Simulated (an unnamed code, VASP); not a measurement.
# HCl: VASP beside the unnamed code, part 2 of 2

Wanted: the spread between two codes on one cell, functional and k mesh. The cell is taken from a series of runs on this material, whose earlier steps may have relaxed, scaled, displaced or heated it; both programs get it as it stands.

VASP 6.6.1 and the unnamed code.

So far: The structure; the unnamed code: zone-centre phonons, PBEsol.

## (3) VASP: zone-centre phonons, PBEsol

Level of this step: PBEsol; plane waves and PAW (H, Cl) (VASP).

The same cell, functional and mesh now go to VASP, with its own data sets.

Lines of VASP's logs that name or quote its potential files are left out.

Contents of INCAR:

```
SYSTEM = HCl
PREC = Accurate
ENCUT = 500
EDIFF = 1E-08
NELM = 120
ISMEAR = 0
SIGMA = 0.01
LREAL = .FALSE.
ALGO = Normal
GGA = PS
NBANDS = 10
LORBIT = 11
LWAVE = .FALSE.
LCHARG = .FALSE.
ISIF = 2
IBRION = 8
LEPSILON = .TRUE.
LASPH = .TRUE.
GGA_COMPAT = .FALSE.
EFERMI = MIDGAP
KPAR = 2
```

Contents of POSCAR:

```
HCl
1.0
   -1.9575705851      1.9575529552      2.6499762445
    1.9575705851     -1.9575529552      2.6499762445
    1.9575705851      1.9575529552     -2.6499762445
H Cl
1 1
Direct
    0.7114147213      0.7114147213      0.0000000000
    0.9565852787      0.9565852787      0.0000000000
```

Contents of KPOINTS:

```
Automatic mesh
0
Gamma
8 8 8
0 0 0
```

PAW data sets: H and Cl (PBE family, release 64).

Launch:

```sh
mpirun -np 2 vasp_std
```

Numbers of over 12 decimals in the logs are rounded to 6 here.

The program printed:

```text
[banner, memory and clock lines left out]
running    2 mpi-ranks, on    1 nodes
 distrk:  each k-point on    1 cores,    2 groups
 distr:  one band on    1 cores,    1 groups

 POSCAR found type information on POSCAR H Cl
 POSCAR found :  2 types and       2 ions
|                                                                             |
|               ----> ADVICE to this user running VASP <----                  |
|                                                                             |
|     You enforced a specific xc type in the INCAR file but a different       |
|     [... a line on the potential file left out ...]
|     I HOPE YOU KNOW WHAT YOU ARE DOING!                                     |
|                                                                             |

|                                                                             |
|           W    W    AA    RRRRR   N    N  II  N    N   GGGG   !!!           |
|           W    W   A  A   R    R  NN   N  II  NN   N  G    G  !!!           |
|           W    W  A    A  R    R  N N  N  II  N N  N  G       !!!           |
|           W WW W  AAAAAA  RRRRR   N  N N  II  N  N N  G  GGG   !            |
|           WW  WW  A    A  R   R   N   NN  II  N   NN  G    G                |
|           W    W  A    A  R    R  N    N  II  N    N   GGGG   !!!           |
|                                                                             |
|     Inconsistent Bravais lattice types found for crystalline and            |
|     reciprocal lattice:                                                     |
|                                                                             |
|        Crystalline: base-centered monoclinic                                |
|        Reciprocal : face-centered orthorhombic                              |
|                    (instead of base-centered monoclinic)                    |
|                                                                             |
|     In most cases this is due to inaccuracies in the specification of       |
|     the crytalline lattice vectors.                                         |
|                                                                             |
|     Suggested SOLUTIONS:                                                    |
|      ) Refine the lattice parameters of your structure,                     |
|      ) and/or try changing SYMPREC.                                         |
|                                                                             |

 LDA part: xc-table for (Slater+PW92), standard interpolation
 POSCAR, INCAR and KPOINTS ok, starting setup
 FFT: planning ... GRIDC
 FFT: planning ... GRID_SOFT
 FFT: planning ... GRID
 WAVECAR not read
 entering main loop
       N       E                     dE             d eps       ncg     rms          rms(c)
DAV:   1     0.240595012635E+02    0.24060E+02   -0.32405E+03  3000   0.611E+02
DAV:   2    -0.485280078640E+01   -0.28912E+02   -0.27711E+02  3876   0.110E+02
DAV:   3    -0.633530199461E+01   -0.14825E+01   -0.14806E+01  3594   0.260E+01
DAV:   4    -0.634494202369E+01   -0.96400E-02   -0.96383E-02  3790   0.256E+00
DAV:   5    -0.634502961455E+01   -0.87591E-04   -0.87589E-04  3718   0.230E-01    0.741E+00
DAV:   6    -0.624018785655E+01    0.10484E+00   -0.17623E-01  3396   0.208E+00    0.428E+00
DAV:   7    -0.622396481042E+01    0.16223E-01   -0.10500E-01  3394   0.174E+00    0.981E-01
DAV:   8    -0.622469404236E+01   -0.72923E-03   -0.87379E-03  3382   0.577E-01    0.186E-01
DAV:   9    -0.622481924828E+01   -0.12521E-03   -0.40172E-04  3520   0.138E-01    0.601E-02
DAV:  10    -0.622488753719E+01   -0.68289E-04   -0.85734E-05  3418   0.556E-02    0.115E-02
DAV:  11    -0.622489327618E+01   -0.57390E-05   -0.66297E-06  3936   0.156E-02    0.136E-02
DAV:  12    -0.622489597042E+01   -0.26942E-05   -0.18441E-06  3328   0.876E-03    0.501E-03
DAV:  13    -0.622489686721E+01   -0.89679E-06   -0.94903E-07  3440   0.630E-03    0.107E-03
DAV:  14    -0.622489690480E+01   -0.37596E-07   -0.54973E-08  3562   0.157E-03    0.137E-03
DAV:  15    -0.622489689006E+01    0.14744E-07   -0.41052E-09  3432   0.360E-04    0.398E-04
DAV:  16    -0.622489688520E+01    0.48558E-08   -0.14803E-09  3128   0.250E-04
   1 F= -.62248969E+01 E0= -.62248969E+01  d E =0.000000E+00
 Linear response reoptimize wavefunctions to high precision
DAV:   1    -0.622489688615E+01   -0.94468E-09   -0.43899E-11  2138   0.542E-05
DAV:   2    -0.622489688614E+01    0.89813E-11   -0.20861E-12  1710   0.153E-05
 Linear response G [H, r] |phi>, progress :
  Direction:   1
       N       E                     dE             d eps       ncg     rms
[...]
RMM:   2    -0.194101900955E+00   -0.24081E-02   -0.19711E-03  5204   0.342E-01    0.230E+00
RMM:   3    -0.150426280066E+00    0.43676E-01   -0.38674E-02  4964   0.991E-01    0.934E-01
RMM:   4    -0.153790729048E+00   -0.33644E-02   -0.89647E-03  5144   0.507E-01    0.245E-01
RMM:   5    -0.159119013644E+00   -0.53283E-02   -0.55034E-04  5056   0.169E-01    0.622E-02
RMM:   6    -0.159931483124E+00   -0.81247E-03   -0.17634E-05  5260   0.294E-02    0.423E-02
RMM:   7    -0.161010653150E+00   -0.10792E-02   -0.14768E-05  4997   0.296E-02    0.294E-03
RMM:   8    -0.161039606443E+00   -0.28953E-04   -0.48318E-07  5441   0.407E-03    0.297E-03
[...]
RMM:   6    -0.138928010400E-01    0.10254E-04   -0.15020E-07  5178   0.289E-03    0.606E-04
RMM:   7    -0.138892861732E-01    0.35149E-05   -0.37757E-08  5169   0.130E-03    0.147E-04
RMM:   8    -0.138890144791E-01    0.27169E-06   -0.25018E-09  5526   0.312E-04    0.646E-05
RMM:   9    -0.138892110914E-01   -0.19661E-06   -0.44664E-10  5495   0.124E-04    0.128E-05
RMM:  10    -0.138892695551E-01   -0.58464E-07   -0.21364E-11  5600   0.358E-05    0.284E-06
RMM:  11    -0.138892884528E-01   -0.18898E-07    0.82309E-11  5923   0.855E-06    0.999E-07
RMM:  12    -0.138892894491E-01   -0.99634E-09   -0.87851E-11  5252   0.500E-06    0.167E-07
 first order change of Fermi-energy   0.13121E-03
 force on displaced ion       1 direction 2 :   0.000  -0.203   0.001
 Born effective charge ion    1 direction 2 :   0.000   0.301   0.000
 Linear response progress:
  Degree of freedom:   3/  6
       N       E                     dE             d eps       ncg     rms          rms(c)
RMM:   1    -0.153984840697E-01   -0.15398E-01    0.25863E-02  6876   0.843E-01
RMM:   2    -0.156238897756E-01   -0.22541E-03   -0.36779E-04  4846   0.140E-01    0.287E-01
RMM:   3    -0.154228118420E-01    0.20108E-03   -0.33565E-04  4992   0.100E-01    0.169E-01
RMM:   4    -0.155917773158E-01   -0.16897E-03   -0.21541E-04  4901   0.864E-02    0.410E-02
RMM:   5    -0.155920895072E-01   -0.31219E-06   -0.11506E-05  5032   0.223E-02    0.330E-03
RMM:   6    -0.155871555989E-01    0.49339E-05   -0.40189E-07  5309   0.438E-03    0.126E-03
RMM:   7    -0.155757494408E-01    0.11406E-04   -0.12570E-07  4680   0.242E-03    0.346E-04
RMM:   8    -0.155749496893E-01    0.79975E-06   -0.10515E-08  5313   0.700E-04    0.171E-04
RMM:   9    -0.155748849245E-01    0.64765E-07   -0.12217E-09  5302   0.209E-04    0.310E-05
RMM:  10    -0.155748544726E-01    0.30452E-07   -0.26754E-10  5402   0.725E-05    0.173E-05
RMM:  11    -0.155748919548E-01   -0.37482E-07   -0.22288E-10  5333   0.272E-05    0.475E-06
RMM:  12    -0.155749079163E-01   -0.15961E-07   -0.21200E-10  5503   0.132E-05    0.183E-06
RMM:  13    -0.155749099902E-01   -0.20739E-08    0.35209E-10  5376   0.821E-06    0.732E-07
 first order change of Fermi-energy   0.19730E+01
 force on displaced ion       1 direction 3 :   0.000  -0.000 -27.483
 Born effective charge ion    1 direction 3 :   0.000   0.000   0.439
 Linear response progress:
  Degree of freedom:   4/  6
       N       E                     dE             d eps       ncg     rms          rms(c)
RMM:   1    -0.191388802819E+00   -0.19139E+00   -0.16340E-02 10993   0.275E+00
RMM:   2    -0.189836022425E+00    0.15528E-02   -0.17761E-03  7943   0.312E-01    0.121E-01
RMM:   3    -0.189797823370E+00    0.38199E-04   -0.69984E-05  8646   0.621E-02    0.732E-02
RMM:   4    -0.189968320756E+00   -0.17050E-03   -0.50463E-05  9043   0.481E-02    0.945E-03
RMM:   6    -0.190014160681E+00   -0.13591E-04   -0.19712E-07  9076   0.309E-03    0.505E-04
RMM:   7    -0.190009608105E+00    0.45526E-05   -0.19603E-08  8809   0.904E-04    0.907E-05
RMM:   8    -0.190010403365E+00   -0.79526E-06   -0.60524E-09  9411   0.278E-04    0.547E-05
RMM:   9    -0.190011160799E+00   -0.75743E-06   -0.56145E-09  8932   0.132E-04    0.163E-05
RMM:  10    -0.190011025417E+00    0.13538E-06   -0.45278E-09  9728   0.609E-05    0.404E-06
RMM:  11    -0.190011056569E+00   -0.31152E-07    0.15946E-08  9701   0.421E-05    0.203E-06
RMM:  12    -0.190011058071E+00   -0.15024E-08   -0.12143E-10  9209   0.364E-05    0.473E-07
 first order change of Fermi-energy   0.32953E-04
 force on displaced ion       2 direction 1 :  -0.193   0.000   0.000
 Born effective charge ion    2 direction 1 :  -0.300   0.000  -0.000
 Linear response progress:
  Degree of freedom:   5/  6
       N       E                     dE             d eps       ncg     rms          rms(c)
RMM:   1    -0.191388526520E+00   -0.19139E+00   -0.16341E-02  6311   0.275E+00
RMM:   2    -0.189835718365E+00    0.15528E-02   -0.17756E-03  4592   0.312E-01    0.121E-01
RMM:   3    -0.189797530478E+00    0.38188E-04   -0.69973E-05  4983   0.621E-02    0.732E-02
RMM:   4    -0.189968026352E+00   -0.17050E-03   -0.50472E-05  5194   0.481E-02    0.945E-03
RMM:   6    -0.190013866434E+00   -0.13596E-04   -0.19548E-07  5208   0.308E-03    0.505E-04
RMM:   7    -0.190009314087E+00    0.45523E-05   -0.18775E-08  5039   0.899E-04    0.907E-05
RMM:   8    -0.190010109241E+00   -0.79515E-06   -0.49908E-09  5408   0.272E-04    0.548E-05
RMM:   9    -0.190010866946E+00   -0.75770E-06   -0.41832E-09  5126   0.126E-04    0.164E-05
RMM:  10    -0.190010731449E+00    0.13550E-06   -0.60170E-09  5596   0.551E-05    0.391E-06
RMM:  11    -0.190010762415E+00   -0.30966E-07    0.96118E-09  5560   0.361E-05    0.197E-06
RMM:  12    -0.190010766033E+00   -0.36182E-08    0.98230E-08  5317   0.304E-05    0.510E-07
 first order change of Fermi-energy  -0.69722E-04
 force on displaced ion       2 direction 2 :  -0.000  -0.193   0.000
 Born effective charge ion    2 direction 2 :   0.000  -0.300  -0.000
 Linear response progress:
  Degree of freedom:   6/  6
       N       E                     dE             d eps       ncg     rms          rms(c)
RMM:   1    -0.189689332995E+00   -0.18969E+00    0.82611E-02  5960   0.300E+00
RMM:   2    -0.190825077625E+00   -0.11357E-02   -0.22844E-03  4565   0.372E-01    0.376E-01
RMM:   3    -0.191336675679E+00   -0.51160E-03   -0.41676E-04  4643   0.116E-01    0.171E-01
RMM:   4    -0.191855102803E+00   -0.51843E-03   -0.19112E-04  5068   0.744E-02    0.382E-02
RMM:   5    -0.191662740136E+00    0.19236E-03   -0.12507E-05  5160   0.225E-02    0.117E-02
RMM:   6    -0.191670204708E+00   -0.74646E-05   -0.32165E-07  5253   0.380E-03    0.522E-03
RMM:   7    -0.191663469164E+00    0.67355E-05   -0.59190E-08  5173   0.189E-03    0.773E-04
RMM:   8    -0.191669086953E+00   -0.56178E-05   -0.16033E-08  5090   0.779E-04    0.307E-04
RMM:   9    -0.191668515139E+00    0.57181E-06   -0.35014E-09  4995   0.286E-04    0.432E-05
RMM:  10    -0.191668141333E+00    0.37381E-06   -0.22835E-09  5460   0.910E-05    0.152E-05
RMM:  11    -0.191668264830E+00   -0.12350E-06   -0.22969E-09  5221   0.466E-05    0.345E-06
RMM:  12    -0.191668255500E+00    0.93301E-08   -0.51480E-09  5636   0.281E-05    0.136E-06
 first order change of Fermi-energy  -0.19732E+01
 force on displaced ion       2 direction 3 :   0.000  -0.001 -27.478
 Born effective charge ion    2 direction 3 :   0.000   0.000  -0.439
 Born effective charges drift removed
 Linear response finished
```

Hardware: 2 MPI ranks of Intel Xeon Platinum 8488C (Sapphire Rapids), shared host.

Parts of OUTCAR (step 3):

```text
ion  position               nearest neighbor table
   1  0.711  0.711  0.000-   2 1.30
   2  0.957  0.957  0.000-   1 1.30

  LATTYP: Found a base centered monoclinic cell.
 ALAT       =     6.5891995474
 B/A-ratio  =     0.5941755356
 C/A-ratio  =     0.5941701844
 COS(beta)  =    -0.5941701844

 Subroutine GETGRP returns: Found  2 space group operations
 (whereof  2 operations were pure point group operations)

The static configuration has the point symmetry C_1h.

 Found    150 irreducible k-points:

   k-points           NKPTS =    150   k-points in BZ     NKDIM =    150   number of bands    NBANDS=     10

   dimension x,y,z NGX =    28 NGY =   28 NGZ =   28
   dimension x,y,z NGXF=    56 NGYF=   56 NGZF=   56

   ENCUT  =  500.0 eV  36.75 Ry    6.06 a.u.   6.99  6.99  6.99*2*pi/ulx,y,z

   NELECT =       8.0000    total number of electrons

 k-points in reciprocal lattice and weights: Automatic mesh
   0.00000000  0.00000000  0.00000000       0.002
   0.12500000  0.00000000  0.00000000       0.004
   0.00000000 -0.12500000  0.12500000       0.004
   0.25000000  0.00000000  0.00000000       0.004
   0.00000000 -0.25000000  0.25000000       0.004
   0.37500000  0.00000000  0.00000000       0.004
   0.00000000 -0.37500000  0.37500000       0.004
   0.50000000  0.00000000  0.00000000       0.002
   0.00000000  0.50000000  0.50000000       0.002
[...]
-0.37500000 -0.37500000  0.37500000       0.004
   0.50000000  0.50000000  0.50000000       0.002

 average (electrostatic) potential at core
       1 -38.9578       2 -96.2696

  Total       -0.0269263     -0.0269062     -0.1517412      0.0000000      0.0000014      0.0000000
  in kB       -1.0620745     -1.0612793     -5.9852352      0.0000000      0.0000567      0.0000000
  external PRESSURE =      -2.7028630 kB  Pullay stress =       0.0000000 kB

  energy-cutoff  :      500.00
  volume of cell :       40.62
      direct lattice vectors                 reciprocal lattice vectors
    -1.957570585  1.957552955  2.649976244     0.000000000  0.255420932  0.188680937
     1.957570585 -1.957552955  2.649976244     0.255418632  0.000000000  0.188680937
     1.957570585  1.957552955 -2.649976244     0.255418632  0.255420932  0.000000000

 POSITION                                       TOTAL-FORCE (eV/Angst)
 -----------------------------------------------------------------------------------
      0.00000      0.00000      3.77046        -0.000000      0.000000      0.097462
      0.00000      0.00000      5.06986         0.000000     -0.000000     -0.097462
 -----------------------------------------------------------------------------------
    total drift:                               -0.000002     -0.000000      0.000195

 MACROSCOPIC STATIC DIELECTRIC TENSOR (including local field effects in DFT)
 ------------------------------------------------------
           2.198505     0.000000     0.000000
           0.000000     2.198506    -0.000020
           0.000000     0.000017     2.260673
 ------------------------------------------------------

 PIEZOELECTRIC TENSOR (including local field effects)  for field in x, y, z        (C/m^2)
          XX          YY          ZZ          XY          YZ          ZX
  --------------------------------------------------------------------------------
  x     0.00000     0.00000     0.00000    -0.00002     0.00000     0.04828
  y    -0.00001     0.00009    -0.00009     0.00000     0.04828     0.00000
  z     0.03100     0.03101    -0.03002     0.00000    -0.00010     0.00000

 BORN EFFECTIVE CHARGES (including local field effects) (in |e|, cummulative output)
 ---------------------------------------------------------------------------------
 ion    1
    1     0.30054     0.00000     0.00000
    2     0.00000     0.30054    -0.00001
    3     0.00000    -0.00004     0.43885
 ion    2
    1    -0.30054     0.00000     0.00000
    2     0.00000    -0.30054     0.00001
    3     0.00000     0.00004    -0.43885

 Eigenvectors and eigenvalues of the dynamical matrix
 ----------------------------------------------------

   1 f  =   83.104378 THz   522.160206 2PiTHz 2772.063659 cm-1   343.691936 meV
             X         Y         Z           dx          dy          dz
      0.000000  0.000000  3.770464     0.000000   -0.000008    0.986191
      0.000000  0.000000  5.069857    -0.000000    0.000000   -0.165612

   2 f  =    7.131404 THz    44.807934 2PiTHz  237.878037 cm-1    29.493104 meV
             X         Y         Z           dx          dy          dz
      0.000000  0.000000  3.770464    -0.000000    0.986806   -0.000022
      0.000000  0.000000  5.069857     0.000000   -0.161907   -0.000183

   3 f  =    7.130221 THz    44.800501 2PiTHz  237.838579 cm-1    29.488212 meV
             X         Y         Z           dx          dy          dz
      0.000000  0.000000  3.770464    -0.986791   -0.000000    0.000000
      0.000000  0.000000  5.069857     0.162000    0.000000    0.000000

   4 f/i=    0.001332 THz     0.008371 2PiTHz    0.044442 cm-1     0.005510 meV
             X         Y         Z           dx          dy          dz
      0.000000  0.000000  3.770464    -0.000000    0.008133    0.165412
      0.000000  0.000000  5.069857    -0.000000    0.048434    0.985001

   5 f/i=    0.026221 THz     0.164749 2PiTHz    0.874626 cm-1     0.108440 meV
             X         Y         Z           dx          dy          dz
      0.000000  0.000000  3.770464     0.162000   -0.000000    0.000000
      0.000000  0.000000  5.069857     0.986791   -0.000000    0.000000

   6 f/i=    0.026928 THz     0.169195 2PiTHz    0.898230 cm-1     0.111366 meV
             X         Y         Z           dx          dy          dz
      0.000000  0.000000  3.770464    -0.000000   -0.161703    0.008132
      0.000000  0.000000  5.069857    -0.000000   -0.985617    0.048433

 MACROSCOPIC STATIC DIELECTRIC TENSOR IONIC CONTRIBUTION
 ------------------------------------------------------
           2.031683     0.000000    -0.000000
           0.000000     2.032091    -0.000278
          -0.000000    -0.000278     0.031221
 ------------------------------------------------------

 ELASTIC MODULI CONTR FROM IONIC RELAXATION (kBar)
 Direction    XX          YY          ZZ          XY          YZ          ZX
 --------------------------------------------------------------------------------
 XX          -0.3476     -0.3476    -25.2772     -0.0000     -0.0290      0.0000
 YY          -0.3476     -0.3483    -25.2675      0.0000     -0.1723     -0.0000
 ZZ         -25.2772    -25.2675  -1838.1300     -0.0000     -0.2443      0.0000
 XY          -0.0000      0.0000     -0.0000     -0.0900      0.0000      2.7890
 YZ          -0.0290     -0.1723     -0.2443      0.0000    -30.5676      0.0000
 ZX           0.0000     -0.0000      0.0000      2.7890      0.0000    -86.3860
 --------------------------------------------------------------------------------

 PIEZOELECTRIC TENSOR IONIC CONTR  for field in x, y, z        (C/m^2)
          XX          YY          ZZ          XY          YZ          ZX
  --------------------------------------------------------------------------------
  x    -0.00000     0.00000    -0.00000    -0.01273    -0.00000     0.39420
  y     0.00018     0.00128    -0.00107    -0.00000     0.23452     0.00000
  z     0.00310     0.00310     0.22542     0.00000     0.00002    -0.00000
```

## (4) Side by side

Known differences besides the potentials themselves: fixed occupations in the unnamed code, narrow Gaussian smearing in VASP; VASP's response is taken on the typed mesh, the unnamed code refines its own for the field response alone; the cutoff is 420 eV in the unnamed code and 500 eV in VASP; the unnamed code makes its cores anew for this functional, VASP keeps those of its PBE data sets. Total energies have different zeros and are not compared.

Compared:

```
                                     quantity  unnamed   VASP  difference
                                        ε∞ xx    2.20    2.20     -0.05 %
                                        ε∞ yy    2.20    2.20     -0.06 %
                                        ε∞ zz    2.26    2.26     +0.09 %
 Born charge of H1 (mean of the diagonal) (e)    0.35    0.35        0.00
Born charge of Cl2 (mean of the diagonal) (e)   -0.35   -0.35        0.00
                   optical mode 1 to 2 (cm⁻¹)   187.4   237.8    -21.22 %
                        optical mode 3 (cm⁻¹)  2786.3  2772.1     +0.52 %
```

Modes are paired by rising frequency, not by their patterns, so a pair may set unlike modes beside each other; they are those without the splitting of longitudinal modes.

## (5) Results

* r.m.s. difference of the optical zone-centre modes, each program's sorted by frequency (zone-centre phonons, PBEsol): 42 cm⁻¹
* difference in optical mode 1 to 2 (zone-centre phonons, PBEsol): -21.2 %

In words: The r.m.s. difference of the optical zone-centre modes, each program's sorted by frequency is 42 cm⁻¹ (zone-centre phonons, PBEsol). Among the rows given in per cent, the largest difference of the zone-centre phonons, PBEsol pair is in optical mode 1 to 2, -21.2 %. What causes the difference of the zone-centre phonons, PBEsol pair stays open here. How closely two codes agree says nothing of how well the functional describes the real material.

[Lines on the potential files, build, host, timing and source positions are cut from VASP's logs without a mark.]

[Logs are printed without paths, hosts, clocks, repeated set-up lines and the standing remarks that a program may print on its own settings, such as how far it seeks lower states.]

[Hosts, paths, dates, database ids (printed as entryN), source tags and the programs' standing remarks are cut or masked in the printed files.]

[VASP runs that did not converge can be left out without a line of their own.]
